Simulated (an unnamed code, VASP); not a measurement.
# SnC2: VASP beside the unnamed code, part 2 of 2

Wanted: the spread between two codes on one cell, functional and k mesh. The cell is invented: As first built, before any earlier steps moved the atoms (in the runner's words): it takes the CaC2 structure with some of its atoms replaced by other elements, volume scaled by an estimate. It may not be a known or stable phase. The cell is taken from a series of VASP runs on this material, whose earlier steps may have relaxed, scaled or displaced it; both programs get it as it stands. Other levels of theory on this material are compared in a session of their own.

VASP 6.6.1 and the unnamed code.

So far. Step 2 (VASP: band structure, RPBE): At this level the cell is under a pressure of 3.1 GPa, so at these settings it is away from equilibrium.

### Step 6. The unnamed code: band structure, PBE, spin-orbit coupling

Level of this step: the unnamed code beside VASP: Kohn-Sham DFT, plane waves, PBE, spin-orbit coupling (unnamed code).

With cell and atoms fixed, the geometry can't cause a difference; cores, projectors, grids and the points listed under the comparison can.

The cell is taken from a series of VASP runs on this material, whose earlier steps may have relaxed, scaled or displaced it; both programs get it as it stands.

Contents of input.yaml:

```yaml
crystal:
  lattice:
    - [1.7380881437, 1.0034856749, 3.9172199619]
    - [-1.7380881437, 1.0034856749, 3.9172199619]
    - [0.0, -2.0069713498, 3.9172199619]
  atoms:
    - { symbol: Sn, position: [0.0, 0.0, 0.0] }
    - { symbol: C, position: [0.5564020805, 0.5564020805, 0.5564020805] }
    - { symbol: C, position: [0.4435979195, 0.4435979195, 0.4435979195] }
hamiltonian:
  xc: pbe
  pseudopotentials: { kind: paw_fr }
magnetization:
  noncollinear: true
  spin_orbit: true
kpoints:
  mp_grid: { grid: [6, 6, 6] }
  band_path:
    path:
      - [0.0, 0.0, 0.0]
      - [0.13333, 0.0, 0.0]
      - [0.3, 0.0, 0.0]
      - [0.46667, 0.0, 0.0]
      - [0.5, 0.04208, -0.04208]
      - [0.5, 0.11222, -0.11222]
      - [0.5, 0.18236, -0.18236]
      - [0.75097, 0.5, 0.24903]
      - [0.65444, 0.5, 0.34556]
      - [0.55792, 0.5, 0.44208]
      - [0.46667, 0.46667, 0.46667]
      - [0.3, 0.3, 0.3]
      - [0.13333, 0.13333, 0.13333]
      - [0.0, 0.0, 0.0]
      - [0.1184, 0.0, -0.1184]
      - [0.21312, 0.0, -0.21312]
      - [0.33153, 0.0, -0.33153]
      - [0.61583, 0.38417, 0.0]
      - [0.56757, 0.43243, 0.0]
      - [0.51931, 0.48069, 0.0]
      - [0.51931, 0.51931, 0.02806]
      - [0.56757, 0.56757, 0.09819]
      - [0.61583, 0.61583, 0.16833]
      - [0.63514, 0.63514, 0.22972]
      - [0.58688, 0.58688, 0.32625]
      - [0.53861, 0.53861, 0.42278]
      - [0.5, 0.0, 0.0]
      - [0.59653, 0.1184, 0.1184]
      - [0.69306, 0.23681, 0.23681]
      - [0.78958, 0.35521, 0.35521]
    npoints: 1
scf:
  occupations: { method: gaussian, width: 0.02 }
  n_extra_bands: 14
output:
  forces: true
  stress: true
  eigenvalues: true
```

Run with:

```console
$ dft run input.yaml --threads 2 --pin off --max-ram 4608MiB --backend cpu --events-out ev --progress --plain --runs-dir out
```

Numbers of over 12 decimals in the logs are rounded to 6 here.

Log:

```text
[...]
non-collinear run that drives no moment, with spin-orbit: no starting moment large enough to seed its density (crystal.atoms[].spin), no starting occupations that ask for one, no magnetisation constraint and no magnetic field, so the semilocal B_xc is pinned to zero
Crystal: 3 atoms, lattice volume = 40.993 Å³
[...]
k-point 1: bands = [... 18 lower, 7.5097, 7.5097, 11.5560, 11.5560, 12.1536, 12.1536, 13.3306, 13.3306, ... 10 higher]
  k-point 2: bands = [... 18 lower, 7.5115, 7.5115, 9.8914, 9.8914, 10.6007, 10.6007, 12.1645, 12.1645, ... 10 higher]
  k-point 31: bands = [... 18 lower, 7.7995, 7.7995, 12.2964, 12.2964, 12.5757, 12.5757, 12.9744, 12.9744, ... 10 higher]
[key lines of the parts left out:]
SCF converged after 7 iterations
Magnetization: |M| = 0.0000 μB,  M = (+0.0000, +0.0000, +0.0000) μB
Free energy (F): -6525.211267 eV
Fermi energy:    10.347946 eV
P = ⅓ Tr σ = 0.0019 GPa (0.019 kbar)
```

Wall time 5.8 s (2 threads of Arm Neoverse V2, shared host); peak memory 0.43 GiB; 11 s of CPU time.

### Step 7. VASP: band structure, PBE, spin-orbit coupling

The same cell, functional, mesh and smearing now go to VASP, with its own data sets and cutoff.

Contents of INCAR:

```
SYSTEM = SnC2
PREC = Accurate
ENCUT = 520
EDIFF = 1E-06
NELM = 100
ISMEAR = 0
SIGMA = 0.02
LREAL = .FALSE.
ALGO = Normal
GGA = PE
LNONCOLLINEAR = .TRUE.
MAGMOM = 0 0 0 0 0 0 0 0 0
NBANDS = 34
GGA_COMPAT = .FALSE.
LASPH = .TRUE.
LSORBIT = .TRUE.
LORBIT = 11
LWAVE = .FALSE.
LCHARG = .FALSE.
KPAR = 4
```

Contents of POSCAR:

```
SnC2
1.0
    1.7380881437      1.0034856749      3.9172199619
   -1.7380881437      1.0034856749      3.9172199619
    0.0000000000     -2.0069713498      3.9172199619
Sn C
1 2
Direct
    0.0000000000      0.0000000000      0.0000000000
    0.5564020805      0.5564020805      0.5564020805
    0.4435979195      0.4435979195      0.4435979195
```

Contents of KPOINTS:

```
Automatic mesh
0
Gamma
6 6 6
0 0 0
```

Contents of KPOINTS_OPT:

```
Line mode
16
Line-mode
Reciprocal
  0.00000000   0.00000000   0.00000000 GAMMA
  0.50000000   0.00000000   0.00000000 L

  0.50000000   0.00000000   0.00000000 L
  0.50000000   0.21041638  -0.21041638 B1

  0.78958362   0.50000000   0.21041638 B
  0.50000000   0.50000000   0.50000000 Z

  0.50000000   0.50000000   0.50000000 Z
  0.00000000   0.00000000   0.00000000 GAMMA

  0.00000000   0.00000000   0.00000000 GAMMA
  0.35520819   0.00000000  -0.35520819 X

  0.64479181   0.35520819   0.00000000 Q
  0.50000000   0.50000000   0.00000000 F

  0.50000000   0.50000000   0.00000000 F
  0.64479181   0.64479181   0.21041638 P1

  0.64479181   0.64479181   0.21041638 P1
  0.50000000   0.50000000   0.50000000 Z

  0.50000000   0.00000000   0.00000000 L
  0.78958362   0.35520819   0.35520819 P
```

Potentials, in the order of the species: Sn_d and C (PBE family, release 64).

Run with:

```console
$ mpirun -np 4 vasp_ncl
```

Log:

```text
[banner, memory and clock lines left out]
running    4 mpi-ranks, on    1 nodes
[...]
LDA part: xc-table for (Slater+PW92), standard interpolation
 POSCAR, INCAR and KPOINTS ok, starting setup
[...]
entering main loop
       N       E                     dE             d eps       ncg     rms          rms(c)
DAV:   1     0.208949821488E+03    0.20895E+03   -0.10188E+04  2366   0.185E+03
DAV:   2     0.107378459787E+02   -0.19821E+03   -0.18654E+03  2224   0.493E+02
DAV:   3    -0.199201672215E+02   -0.30658E+02   -0.29719E+02  2618   0.160E+02
DAV:   4    -0.215802092477E+02   -0.16600E+01   -0.16447E+01  2662   0.384E+01
[...]
DAV:  12    -0.193166378936E+02   -0.17898E-04   -0.41301E-05  2548   0.710E-02    0.100E-02
DAV:  13    -0.193166391582E+02   -0.12646E-05   -0.29434E-06  2738   0.211E-02    0.303E-03
DAV:  14    -0.193166392063E+02   -0.48033E-07   -0.23501E-07  1608   0.477E-03
   1 F= -.19316639E+02 E0= -.19316432E+02  d E =-.414171E-03  mag=     0.0000     0.0000     0.0000
 Start KPOINTS_OPT (optional k-point list driver)
k-point batch [1-32\144]
       N       E                     dE             ncg
DAV:   1     0.314457990981E+04   -0.15057E+05     2398
DAV:   2    -0.306250494877E+04   -0.62071E+04     2256
DAV:   3    -0.401262683164E+04   -0.95012E+03     2542
DAV:   4    -0.406290886992E+04   -0.50282E+02     2610
[...]
DAV:   8    -0.406472363670E+04   -0.26167E-04     2540
DAV:   9    -0.406472363837E+04   -0.16756E-05     1960
DAV:  10    -0.406472363850E+04   -0.12586E-06     1834
[...]
k-point batch [129-144\144]
       N       E                     dE             ncg
DAV:   1     0.104638492567E+05   -0.10645E+05     1180
DAV:   2     0.737792757398E+04   -0.30859E+04     1120
DAV:   3     0.691976880215E+04   -0.45816E+03     1282
DAV:   4     0.689710529853E+04   -0.22664E+02     1368
DAV:   5     0.689636390605E+04   -0.74139E+00     1592
DAV:   6     0.689635227175E+04   -0.11634E-01     1446
DAV:   7     0.689635195664E+04   -0.31511E-03     1612
DAV:   8     0.689635195362E+04   -0.30221E-05     1288
DAV:   9     0.689635195352E+04   -0.98565E-07      926
```

OUTCAR, selected parts (step 7):

```text
  Total        0.1559317      0.1559317     -0.1807570      0.0000000      0.0000000      0.0000000
  in kB        6.0944278      6.0944280     -7.0646986      0.0000000      0.0000000      0.0000000
  external PRESSURE =       1.7080524 kB  Pullay stress =       0.0000000 kB

 POSITION                                       TOTAL-FORCE (eV/Angst)
 -----------------------------------------------------------------------------------
      0.00000      0.00000      0.00000         0.000000     -0.000000      0.000000
      0.00000      0.00000      6.53865         0.000000      0.000000     -0.077723
      0.00000      0.00000      5.21301         0.000000      0.000000      0.077723
 -----------------------------------------------------------------------------------
    total drift:                                0.000000     -0.000000      0.000000

  FREE ENERGIE OF THE ION-ELECTRON SYSTEM (eV)
  ---------------------------------------------------
  free  energy   TOTEN  =       -19.3166392063 eV

  energy  without entropy=      -19.3162250356  energy(sigma->0) =      -19.31643212

 magnetization (x)
# of ion       s       p       d       tot
------------------------------------------
    1        0.000   0.000   0.000   0.000
    2        0.000   0.000   0.000   0.000
    3        0.000   0.000   0.000   0.000
--------------------------------------------------
tot          0.000   0.000   0.000   0.000

 magnetization (y)
# of ion       s       p       d       tot
------------------------------------------
    1        0.000   0.000   0.000   0.000
    2        0.000   0.000   0.000   0.000
    3        0.000   0.000   0.000   0.000
--------------------------------------------------
tot          0.000   0.000   0.000   0.000

 magnetization (z)
# of ion       s       p       d       tot
------------------------------------------
    1        0.000   0.000   0.000   0.000
    2        0.000   0.000   0.000   0.000
    3        0.000   0.000   0.000   0.000
--------------------------------------------------
tot          0.000   0.000   0.000   0.000

[... 1 part as in an earlier step ...]

[... 2 further parts left out ...]
[key lines of the parts left out:]
E-fermi :   7.5289
```

The run ends at a pressure of 0.17 GPa, with forces up to 0.078 eV/Å.

### Step 8. Comparison

What differs besides the data sets and the points named for the pairs above, as far as they apply: spin-orbit coupling enters by fully relativistic files in the unnamed code and inside the spheres in VASP. Total energies have different zeros and are not compared.

The two programs side by side:

| quantity | unnamed code | VASP | difference |
| --- | --- | --- | --- |
| pressure (GPa) | 0.00 | 0.17 | -0.17 |
| pressure without the unnamed code's Pulay correction (GPa) | -0.29 | 0.17 | -0.46 |

Forces (eV/Å; atoms numbered as in POSCAR):

| atom | unnamed code x, y, z | VASP x, y, z |
| --- | --- | --- |
| Sn1 | 0.000, 0.000, 0.000 | 0.000, 0.000, 0.000 |
| C2 | 0.000, 0.000, -0.142 | 0.000, 0.000, -0.078 |
| C3 | 0.000, 0.000, 0.142 | 0.000, 0.000, 0.078 |

The forces differ by 30 meV/Å r.m.s., which is 82.6 % of the r.m.s. force of 0.04 eV/Å (both taken over all components). Levels from 3 eV below to 2 eV above the Fermi level differ by 3 meV r.m.s. and 10 meV at most; each VASP level is matched to the nearest of the unnamed code, which flatters the figure a little. The unnamed code's pressure holds a Pulay correction of 0.29 GPa; VASP's holds none.

### Step 9. What the set-up changes

Further runs change the set-up of one program: the unnamed code's method, potentials or start, or VASP's data sets, cutoff or form of LDA. The table gives the unnamed code less VASP for each quantity, since a change that brings one quantity closer may part another.

| run | r.m.s. force difference (meV/Å) | pressure (GPa) | pressure without the unnamed code's Pulay correction (GPa) |
| --- | --- | --- | --- |
| as above | 30 | -0.17 | -0.46 |
| unnamed code's larger PAW set (cutoff 800 eV) | 33 | -0.19 | -0.28 |
| norm-conserving potentials (cutoff 1116 eV) | 30 | -0.056 | -0.13 |

Wall times of the further runs, in the table's order: the unnamed code 23 s and the unnamed code 19 s, on 2 threads of Arm Neoverse V2, shared host.

### Step 10. The unnamed code: band structure, r2SCAN, spin-orbit coupling

A single point gives forces, pressure and levels at one fixed geometry, so differences don't come from the geometry; what else differs is listed under the comparison.

The cell is taken from a series of VASP runs on this material, whose earlier steps may have relaxed, scaled or displaced it; both programs get it as it stands.

input.yaml: that of step 6 with these lines changed.

```diff
@@ -10,3 +10,3 @@
 hamiltonian:
-  xc: pbe
+  xc: r2scan
   pseudopotentials: { kind: paw_fr }
```

Run with:

```console
$ dft run input.yaml --threads 2 --pin off --max-ram 4608MiB --backend cpu --events-out ev --progress --plain --runs-dir out
```

Log:

```text
[...]
Crystal: 3 atoms, lattice volume = 40.993 Å³
Basis set: ecut = 500 eV, 1029 PW (Γ), exchange–correlation on 144×144×144 points (64 copies of the dense FFT grid, shifted against one another)
Bands: 36, of which v1, the nominal top of the filled ones, is band 22 counted from 1 (21 counted from 0)
[...]
k-point 1: bands = [... 18 lower, 7.2874, 7.2874, 11.5976, 11.5976, 12.2128, 12.2128, 13.5623, 13.5623, ... 10 higher]
  k-point 2: bands = [... 18 lower, 7.2920, 7.2920, 9.8401, 9.8401, 10.5814, 10.5814, 12.3693, 12.3693, ... 10 higher]
  k-point 31: bands = [... 18 lower, 7.5949, 7.5949, 12.3726, 12.3726, 12.6469, 12.6469, 13.1564, 13.1564, ... 10 higher]
[key lines of the parts left out:]
SCF converged after 7 iterations
Magnetization: |M| = 0.0000 μB,  M = (+0.0000, +0.0000, +0.0000) μB
Free energy (F): -6528.766761 eV
Fermi energy:    10.338942 eV
P = ⅓ Tr σ = -3.3436 GPa (-33.436 kbar)
```

The job ended after 14 s (2 threads; peak memory 0.69 GiB).

### Step 11. VASP: band structure, r2SCAN, spin-orbit coupling

The same cell, functional, mesh and smearing now go to VASP, with its own data sets and cutoff.

INCAR: that of step 7 with these lines changed.

```diff
@@ -9,3 +9,4 @@
 ALGO = Normal
-GGA = PE
+METAGGA = R2SCAN
+LASPH = .TRUE.
 LNONCOLLINEAR = .TRUE.
@@ -14,3 +15,2 @@
 GGA_COMPAT = .FALSE.
-LASPH = .TRUE.
 LSORBIT = .TRUE.
```

POSCAR is that of step 7.

KPOINTS is that of step 7.

KPOINTS_OPT is that of step 7.

Run with:

```console
$ mpirun -np 4 vasp_ncl
```

Log:

```text
[banner, memory and clock lines left out]
running    4 mpi-ranks, on    1 nodes
[...]
[... a notice as in an earlier step ...]

 LDA part: xc-table for (None), standard interpolation
 POSCAR, INCAR and KPOINTS ok, starting setup
[...]
entering main loop
       N       E                     dE             d eps       ncg     rms          rms(c)
DAV:   1     0.188081124862E+03    0.18808E+03   -0.10415E+04  2356   0.189E+03
DAV:   2    -0.144769956567E+02   -0.20256E+03   -0.19071E+03  2216   0.504E+02
DAV:   3    -0.458534090531E+02   -0.31376E+02   -0.30446E+02  2612   0.164E+02
DAV:   4    -0.475267224795E+02   -0.16733E+01   -0.16577E+01  2628   0.390E+01
[...]
DAV:  12    -0.417054124842E+02   -0.10778E-04   -0.39882E-05  2566   0.595E-02    0.165E-02
DAV:  13    -0.417054083073E+02    0.41770E-05   -0.25605E-05  2864   0.740E-02    0.272E-03
DAV:  14    -0.417054085050E+02   -0.19771E-06   -0.13071E-06  2122   0.107E-02
   1 F= -.41705409E+02 E0= -.41705179E+02  d E =-.458460E-03  mag=     0.0000    -0.0000    -0.0000
 Start KPOINTS_OPT (optional k-point list driver)
k-point batch [1-32\144]
       N       E                     dE             ncg
DAV:   1     0.297182904417E+04   -0.15230E+05     2396
DAV:   2    -0.345012214434E+04   -0.64220E+04     2248
DAV:   3    -0.443183795862E+04   -0.98172E+03     2516
DAV:   4    -0.448334469740E+04   -0.51507E+02     2604
DAV:   5    -0.448517903259E+04   -0.18343E+01     3216
DAV:   6    -0.448522652622E+04   -0.47494E-01     2792
DAV:   7    -0.448522837306E+04   -0.18468E-02     3318
DAV:   8    -0.448522838765E+04   -0.14596E-04     2622
DAV:   9    -0.448522838792E+04   -0.26217E-06     1918
[...]
k-point batch [129-144\144]
       N       E                     dE             ncg
DAV:   1     0.103749588290E+05   -0.10734E+05     1180
DAV:   2     0.718117736606E+04   -0.31938E+04     1112
DAV:   3     0.670743880560E+04   -0.47374E+03     1276
DAV:   4     0.668442316315E+04   -0.23016E+02     1344
DAV:   5     0.668363939961E+04   -0.78376E+00     1642
DAV:   6     0.668362712149E+04   -0.12278E-01     1428
DAV:   7     0.668362654286E+04   -0.57863E-03     1664
DAV:   8     0.668362653883E+04   -0.40242E-05     1310
DAV:   9     0.668362653871E+04   -0.12688E-06      912
```

Hardware: 4 MPI ranks of AMD EPYC 9R14 (Zen 4), shared host.

Parts of OUTCAR (step 11):

```text
  Total       -0.6544367     -0.6544367     -0.9877543      0.0000000     -0.0000000      0.0000000
  in kB      -25.5779679    -25.5779688    -38.6053362      0.0000000     -0.0000000      0.0000000
  external PRESSURE =     -29.9204243 kB  Pullay stress =       0.0000000 kB

 POSITION                                       TOTAL-FORCE (eV/Angst)
 -----------------------------------------------------------------------------------
      0.00000      0.00000      0.00000         0.000000     -0.000000      0.000000
      0.00000      0.00000      6.53865         0.000000     -0.000000     -0.083453
      0.00000      0.00000      5.21301         0.000000      0.000000      0.083453
 -----------------------------------------------------------------------------------
    total drift:                               -0.000000      0.000000      0.000000

  FREE ENERGIE OF THE ION-ELECTRON SYSTEM (eV)
  ---------------------------------------------------
  free  energy   TOTEN  =       -41.7054085050 eV

  energy  without entropy=      -41.7049500445  energy(sigma->0) =      -41.70517927

 magnetization (x)
# of ion       s       p       d       tot
------------------------------------------
    1       -0.000  -0.000  -0.000  -0.000
    2       -0.000  -0.000   0.000  -0.000
    3       -0.000  -0.000   0.000  -0.000
--------------------------------------------------
tot         -0.000  -0.000  -0.000  -0.000

[... 4 parts as in an earlier step ...]

[... 1 further part left out ...]
[key lines of the parts left out:]
E-fermi :   7.5193
```

The run ends at a pressure of -2.99 GPa, with forces up to 0.083 eV/Å.

### Step 12. Comparison

What differs besides the data sets and the points named for the pairs above, as far as they apply: VASP keeps PBE cores, the unnamed code makes them for the functional; the cutoff is 500 eV in the unnamed code and 520 eV in VASP. Total energies have different zeros and are not compared.

The two programs side by side:

| quantity | unnamed code | VASP | difference |
| --- | --- | --- | --- |
| pressure (GPa) | -3.34 | -2.99 | -0.35 |

Forces (eV/Å; atoms numbered as in POSCAR):

| atom | unnamed code x, y, z | VASP x, y, z |
| --- | --- | --- |
| Sn1 | 0.000, 0.000, 0.000 | 0.000, 0.000, 0.000 |
| C2 | 0.000, 0.000, -0.180 | 0.000, 0.000, -0.083 |
| C3 | 0.000, 0.000, 0.180 | 0.000, 0.000, 0.083 |

The forces differ by 46 meV/Å r.m.s., which is 116.0 % of the r.m.s. force of 0.04 eV/Å (both taken over all components). Levels from 3 eV below to 2 eV above the Fermi level differ by 3 meV r.m.s. and 6 meV at most; each VASP level is matched to the nearest of the unnamed code, which flatters the figure a little.

### Step 13. What the set-up changes

Further runs change the set-up of one program: the unnamed code's method, potentials or start, or VASP's data sets, cutoff or form of LDA. The table gives the unnamed code less VASP for each quantity, since a change that brings one quantity closer may part another.

| run | r.m.s. force difference (meV/Å) | pressure (GPa) |
| --- | --- | --- |
| as above | 46 | -0.35 |
| cores kept as stored | 56 | -0.39 |
| unnamed code's larger PAW set (cutoff 800 eV) | 50 | -0.34 |
| norm-conserving potentials (cutoff 1220 eV) | 94 | -0.44 |

Wall times of the further runs, in the table's order: the unnamed code 13 s, the unnamed code 43 s and the unnamed code 49 s, on 2 threads of Arm Neoverse V2, shared host.

### Step 14. Outcome

- r.m.s. force difference (band structure, RPBE): 58 meV/Å
- r.m.s. force difference (band structure, PBE, spin-orbit coupling): 30 meV/Å
- r.m.s. force difference (band structure, r2SCAN, spin-orbit coupling): 46 meV/Å

**Reading.** The r.m.s. force difference is 58 meV/Å (band structure, RPBE), beyond the 12 meV/Å picked in this series as the mark of a large difference. Band structure, RPBE, the unnamed code's larger PAW set (cutoff 800 eV): the difference in pressure without the unnamed code's Pulay correction goes from -0.47 to -0.28 GPa. Band structure, RPBE, norm-conserving potentials (cutoff 1116 eV): r.m.s. force difference goes from 58 to 183 meV/Å; the difference in pressure goes from -0.20 to -1.1 GPa. Band structure, PBE, spin-orbit coupling, the unnamed code's larger PAW set (cutoff 800 eV): the difference in pressure without the unnamed code's Pulay correction goes from -0.46 to -0.28 GPa. Band structure, PBE, spin-orbit coupling, norm-conserving potentials (cutoff 1116 eV): the difference in pressure goes from -0.17 to -0.056 GPa; the difference in pressure without the unnamed code's Pulay correction goes from -0.46 to -0.13 GPa. Band structure, r2SCAN, spin-orbit coupling, norm-conserving potentials (cutoff 1220 eV): r.m.s. force difference goes from 46 to 94 meV/Å; the difference in pressure goes from -0.35 to -0.44 GPa. 11 further runs of this series are not shown here. Such differences can come from data sets, numerical settings and the points named under the comparisons, not from the functional's error against experiment.

[Lines on the potential files, build, host, timing and source positions are cut from VASP's logs without a mark.]

[Logs are printed without paths, hosts, clocks, repeated set-up lines and the standing remarks that a program may print on its own settings, such as how far it seeks lower states.]

[Hosts, paths, dates, database ids (printed as entryN), source tags and the programs' standing remarks are cut or masked in the printed files.]
